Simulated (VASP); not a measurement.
# ZrTi (P-6m2) in VASP: single point with PBEsol

Aim: the single point of ZrTi with PBEsol.

All numbers are computed with VASP 6.6.1; they aren't measurements. Logs are shortened: lines on timing, memory, paths and dates and some standing lists are left out, and cuts for length are marked.

### Step 1. The cell of the first run

It takes space group P-6m2 (No. 187, hexagonal). Conventional cell: a = 3.109 Å, b = 3.109 Å, c = 4.920 Å, α = 90.00°, β = 90.00°, γ = 120.00°. Within 4.0 Å of Zr (site symmetry -6m2) lie 6 Ti at 3.05 Å and 6 Zr at 3.11 Å. Ti (site symmetry -6m2) has 6 Zr at 3.05 Å and 6 Ti at 3.11 Å within 4.0 Å.

### Step 2. Single point, PBEsol

Contents of INCAR:

```
ALGO = Normal
EDIFF = 1E-6
ENCUT = 500
GGA = PS
GGA_COMPAT = False
ISIF = 2
ISMEAR = 0
LASPH = True
LCHARG = False
LREAL = False
LWAVE = False
NBANDS = 19
NELM = 120
PREC = Accurate
SIGMA = 0.1
```

Contents of KPOINTS:

```
k-points
0
Gamma
  8 8 4
```

Contents of POSCAR:

```
ZrTi
1.0
    3.1089900000      0.0000000000      0.0000000000
   -1.5545000000      2.6924700000      0.0000000000
    0.0000000000      0.0000000000      4.9204700000
Zr Ti
1 1
Direct
    0.0000000000      0.0000000000      0.0000000000
    0.3333333333      0.6666666667      0.5000000000
```

Potentials or basis: VASP PAW PBE potentials, release 64 (Zr_sv, Ti_sv).

On the command line:

```
$ cat potpaw_PBE.64/Zr_sv/POTCAR potpaw_PBE.64/Ti_sv/POTCAR > POTCAR
$ mpirun -np 1 vasp_std > vasp.out
```

OUTCAR:

```text
EDIFF = 1E-6
   ENCUT = 500
   GGA = PS
   ISIF = 2
   ISMEAR = 0
   LASPH = True
   LREAL = False
   NELM = 120
   PREC = Accurate

 ion  position               nearest neighbor table
   1  0.000  0.000  0.000-   2 3.05   2 3.05   2 3.05   2 3.05   2 3.05   2 3.05
   2  0.333  0.667  0.500-   1 3.05   1 3.05   1 3.05   1 3.05   1 3.05   1 3.05

  LATTYP: Found a hexagonal cell.
 ALAT       =     3.1089900000
 C/A-ratio  =     1.5826586769

  Lattice vectors:

 A1 = (   3.1089900000,   0.0000000000,   0.0000000000)
 A2 = (  -1.5545000000,   2.6924700000,   0.0000000000)
 A3 = (   0.0000000000,   0.0000000000,   4.9204700000)

Analysis of symmetry for initial positions (statically):
=====================================================================
 Subroutine PRICEL returns:
 Original cell was already a primitive cell.

 Routine SETGRP: Setting up the symmetry group for a
 hexagonal supercell.

 Subroutine GETGRP returns: Found 12 space group operations
 (whereof 12 operations were pure point group operations)
 out of a pool of 24 trial point group operations.

The static configuration has the point symmetry D_3h.

Analysis of symmetry for dynamics (positions and initial velocities):
=====================================================================
 Subroutine PRICEL returns:
 Original cell was already a primitive cell.

 Routine SETGRP: Setting up the symmetry group for a
 hexagonal supercell.

 Subroutine GETGRP returns: Found 12 space group operations
 (whereof 12 operations were pure point group operations)
 out of a pool of 24 trial point group operations.

The dynamic configuration has the point symmetry D_3h.

 Subroutine INISYM returns: Found 12 space group operations
 (whereof 12 operations are pure point group operations),
 and found     1 'primitive' translations

----------------------------------------------------------------------------------------

                                     Primitive cell

  volume of cell :      41.1886

  direct lattice vectors                    reciprocal lattice vectors
     3.108990000  0.000000000  0.000000000     0.321647866  0.185703688  0.000000000
    -1.554500000  2.692470000  0.000000000     0.000000000  0.371406181  0.000000000
     0.000000000  0.000000000  4.920470000     0.000000000  0.000000000  0.203232618

  length of vectors
     3.108990000  3.108997419  4.920470000     0.371407067  0.371406181  0.203232618

  position of ions in fractional coordinates (direct lattice)
     0.000000000  0.000000000  0.000000000
     0.333333333  0.666666667  0.500000000

  ion indices of the primitive-cell ions
   primitive index   ion index
                 1           1
                 2           2

----------------------------------------------------------------------------------------

 KPOINTS: k-points

Automatic generation of k-mesh.
 Grid dimensions read from file:
 generate k-points for:    8    8    4

 Generating k-lattice:

  Cartesian coordinates                     Fractional coordinates (reciprocal lattice)
     0.040205983  0.023212961  0.000000000     0.125000000 -0.000000000  0.000000000
     0.000000000  0.046425773  0.000000000     0.000000000  0.125000000  0.000000000
     0.000000000  0.000000000  0.050808155     0.000000000  0.000000000  0.250000000

  Length of vectors
     0.046425883  0.046425773  0.050808155

  Shift w.r.t. Gamma in fractional coordinates (k-lattice)
     0.000000000  0.000000000  0.000000000

 Subroutine IBZKPT returns following result:
 ===========================================

 Found     30 irreducible k-points:

 Following reciprocal coordinates:
            Coordinates               Weight
  0.000000  0.000000  0.000000      1.000000
  0.125000 -0.000000  0.000000      6.000000
  0.250000 -0.000000  0.000000      6.000000
  0.375000 -0.000000  0.000000      6.000000
  0.500000 -0.000000  0.000000      3.000000
  0.125000  0.125000  0.000000      6.000000
[... 16 lines left out ...]
  0.250000 -0.000000  0.500000      6.000000
  0.375000 -0.000000  0.500000      6.000000
 [... further k-points ...]
   k-points           NKPTS =     30   k-points in BZ     NKDIM =     30   number of bands    NBANDS=     19
   number of dos      NEDOS =    301   number of ions     NIONS =      2
   total plane-waves  NPLWV =  20736
   dimension x,y,z NGX =    24 NGY =   24 NGZ =   36
   dimension x,y,z NGXF=    48 NGYF=   48 NGZF=   72
   ions per type =               1   1
   NGX,Y,Z   is equivalent  to a cutoff of  12.83, 12.83, 12.16 a.u.
   NGXF,Y,Z  is equivalent  to a cutoff of  25.67, 25.67, 24.33 a.u.
 SYSTEM =  unknown system
   PREC   = accura    normal or accurate (medium, high low for compatibility)
   ISTART =      0    job   : 0-new  1-cont  2-samecut
   ICHARG =      2    charge: 1-file 2-atom 10-const
   ISPIN  =      1    spin polarized calculation?
   LNONCOLLINEAR =      F non collinear calculations
   LSORBIT =      F    spin-orbit coupling
   LASPH  =      T    aspherical Exc in radial PAW
   ENCUT  =  500.0 eV  36.75 Ry    6.06 a.u.   5.67  5.67  8.97*2*pi/ulx,y,z
   NELM   =    120;   NELMIN=  2; NELMDL= -5     # of ELM steps
   EDIFF  = 0.1E-05   stopping-criterion for ELM
   LREAL  =      F    real-space projection
   EDIFFG = 0.1E-04   stopping-criterion for IOM
   NSW    =      0    number of steps for IOM
   IBRION =     -1    ionic relax: 0-MD 1-quasi-New 2-CG
   NFREE  =      0    steps in history (QN), initial steepest desc. (CG)
   ISIF   =      2    stress and relaxation
   ISYM   =      2    0-nonsym 1-usesym 2-fastsym
   POTIM  = 0.5000    time-step for ionic-motion
   TEBEG  =    0.0;   TEEND  =   0.0 temperature during run
   PSTRESS=    0.0 pullay stress
   NELECT =      24.0000    total number of electrons
   NUPDOWN=      -1.0000    fix difference up-down
   EMIN   =  10.00;   EMAX   =-10.00  energy-range for DOS
   EFERMI =   0.00;   METHOD = LEGACY
   ISMEAR =     0;   SIGMA  =   0.10  broadening in eV -4-tet -1-fermi 0-gaus
   EFERMI_NEDOS =   21; number of points for ismear=-14 and -15
   IALGO  =     38    algorithm
   IMIX   =      4    mixing-type and parameters
     AMIX     =   0.40;   BMIX     =  1.00
     AMIX_MAG =   1.60;   BMIX_MAG =  1.00
  volume/ion in A,a.u.               =      20.59       138.98
  Fermi-wavevector in a.u.,A,eV,Ry     =   1.367371  2.583956 25.438854  1.869703
  Thomas-Fermi vector in A             =   2.493429
   LORBIT       =      0    0 simple, 1 ext, 2 COOP (PROOUT), +10 PAW based schemes
   GGA     = PS    functional components
   LHFCALC =     F    Hartree Fock is set to
   AEXX    =    0.0000 exact exchange contribution
   IVDW    =     0    specifies the selected vdW correction
   LEPSILON=     F    determine dielectric tensor
   LRPA    =     F    only Hartree local field effects (RPA)
 non-spin polarized calculation
 Gauss-broadening in eV      SIGMA  =   0.10
  energy-cutoff  :      500.00
  volume of cell :       41.19
 maximum number of plane-waves:      1085
 NGX is ok and might be reduce to    24
   NGX = 11   NGY = 11   NGZ = 17

 number of electron      24.0000006 magnetization

 Free energy of the ion-electron system (eV)
  ---------------------------------------------------
  ext. energy  EPLUGINS =         0.00000000
  ---------------------------------------------------
  free energy    TOTEN  =       -17.25587779 eV

  energy without entropy =      -17.24514672  energy(sigma->0) =      -17.25051226

 E-fermi :   8.4576     XC(G=0): -11.3212

 val. band max:        8.4504919712   @ k =   0.0000   0.0000   0.5000
 cond. band min:       8.4921545297   @ k =   0.3750   0.2500   0.0000
 fundamental gap:      0.0416625585
 Fermi energy:         8.4576281750

 k-point     1 :       0.0000    0.0000    0.0000
  band No.  band energies     occupation
      1     -48.3782      2.00000
      2     -40.0462      2.00000
      3     -24.7816      2.00000
      4     -24.5436      2.00000
      5     -24.5436      2.00000
      6     -18.1531      2.00000
[... 11 lines left out ...]
     18       9.9403      0.00000
     19      12.6567      0.00000

 k-point     2 :       0.1250   -0.0000    0.0000
  band No.  band energies     occupation
      1     -48.3730      2.00000
      2     -40.0266      2.00000
      3     -24.7737      2.00000
      4     -24.5832      2.00000
      5     -24.5530      2.00000
      6     -18.1345      2.00000
[... 11 lines left out ...]
     18      10.2968      0.00000
     19      12.7143      0.00000

 k-point     3 :       0.2500   -0.0000    0.0000
  band No.  band energies     occupation
      1     -48.3602      2.00000
      2     -39.9790      2.00000
      3     -24.7549      2.00000
      4     -24.6780      2.00000
      5     -24.5756      2.00000
      6     -18.1039      2.00000
[... 11 lines left out ...]
     18      11.5003      0.00000
     19      12.8029      0.00000

 k-point     4 :       0.3750   -0.0000    0.0000
  band No.  band energies     occupation
      1     -48.3474      2.00000
      2     -39.9309      2.00000
      3     -24.7716      2.00000
      4     -24.7360      2.00000
      5     -24.5982      2.00000
      6     -18.4415      2.00000
[... 11 lines left out ...]
     18      12.8460      0.00000
     19      13.2111      0.00000

 k-point     5 :       0.5000   -0.0000    0.0000
  band No.  band energies     occupation
      1     -48.3421      2.00000
      2     -39.9107      2.00000
      3     -24.8100      2.00000
      4     -24.7282      2.00000
      5     -24.6075      2.00000
      6     -18.5770      2.00000
[... 11 lines left out ...]
     18      12.8550      0.00000
     19      14.2997      0.00000
[... 334 lines left out ...]
      2     -40.0475      2.00000
      3     -24.7636      2.00000
      4     -24.5433      2.00000
      5     -24.5432      2.00000
      6     -18.1947      2.00000
[... 11 lines left out ...]
     18      11.0877      0.00000
     19      12.6205      0.00000

 k-point    22 :       0.1250   -0.0000    0.5000
  band No.  band energies     occupation
      1     -48.3727      2.00000
      2     -40.0278      2.00000
      3     -24.7589      2.00000
      4     -24.5838      2.00000
      5     -24.5526      2.00000
      6     -18.1690      2.00000
[... 11 lines left out ...]
     18      11.2209      0.00000
     19      12.4353      0.00000

 k-point    23 :       0.2500   -0.0000    0.5000
  band No.  band energies     occupation
      1     -48.3600      2.00000
      2     -39.9797      2.00000
      3     -24.7475      2.00000
      4     -24.6805      2.00000
      5     -24.5751      2.00000
      6     -18.1068      2.00000
[... 11 lines left out ...]
     18      11.9511      0.00000
     19      12.0162      0.00000

 k-point    24 :       0.3750   -0.0000    0.5000
  band No.  band energies     occupation
      1     -48.3473      2.00000
      2     -39.9310      2.00000
      3     -24.7759      2.00000
      4     -24.7363      2.00000
      5     -24.5976      2.00000
      6     -18.4314      2.00000
[... 11 lines left out ...]
     18      12.1352      0.00000
     19      12.5495      0.00000

 [... further k-points ...]

------------------------ aborting loop because EDIFF is reached ----------------------------------------

  FORCE on cell =-STRESS in cart. coord.  units (eV):
  Direction    XX          YY          ZZ          XY          YZ          ZX
  --------------------------------------------------------------------------------------
  -------------------------------------------------------------------------------------
  Total       -1.0956706     -1.0956752     -1.1775584      0.0000020      0.0000000     -0.0000000
  in kB      -42.6200357    -42.6202156    -45.8053535      0.0000791      0.0000000     -0.0000000
  external PRESSURE =     -43.6818683 kB  Pullay stress =       0.0000000 kB

 VOLUME and BASIS-vectors are now :
 -----------------------------------------------------------------------------
  energy-cutoff  :      500.00
  volume of cell :       41.19
      direct lattice vectors                 reciprocal lattice vectors
     3.108990000  0.000000000  0.000000000     0.321647866  0.185703688  0.000000000
    -1.554500000  2.692470000  0.000000000     0.000000000  0.371406181  0.000000000
     0.000000000  0.000000000  4.920470000     0.000000000  0.000000000  0.203232618

 POSITION                                       TOTAL-FORCE (eV/Angst)
 -----------------------------------------------------------------------------------
      0.00000      0.00000      0.00000         0.000000      0.000000      0.000000
     -0.00000      1.79498      2.46023        -0.000000     -0.000000      0.000000
 -----------------------------------------------------------------------------------
    total drift:                               -0.000007     -0.000008     -0.000000

  FREE ENERGIE OF THE ION-ELECTRON SYSTEM (eV)
  ---------------------------------------------------
  free  energy   TOTEN  =       -17.2558777937 eV

  energy  without entropy=      -17.2451467213  energy(sigma->0) =      -17.25051226
```

It took 16 s on 1 thread of Intel Xeon 8481C, shared host; peak memory 0.17 GiB.

What came out:

```yaml
Free_energy: -17.2559 eV
Pressure: -4.4 GPa
Band_gap_on_the_k_mesh: zero (bands 12 and 13 overlap by 0.98 eV)
```

Stress tensor (GPa, compression positive):
```
-4.26  0.00  0.00
 0.00 -4.26  0.00
 0.00  0.00 -4.58
```

Caveat: the cell stands under tension; the PAW data sets were made with another functional, which shifts forces and pressure a little.

The gap in the log of VASP goes by the Fermi energy; the results here count the filled bands.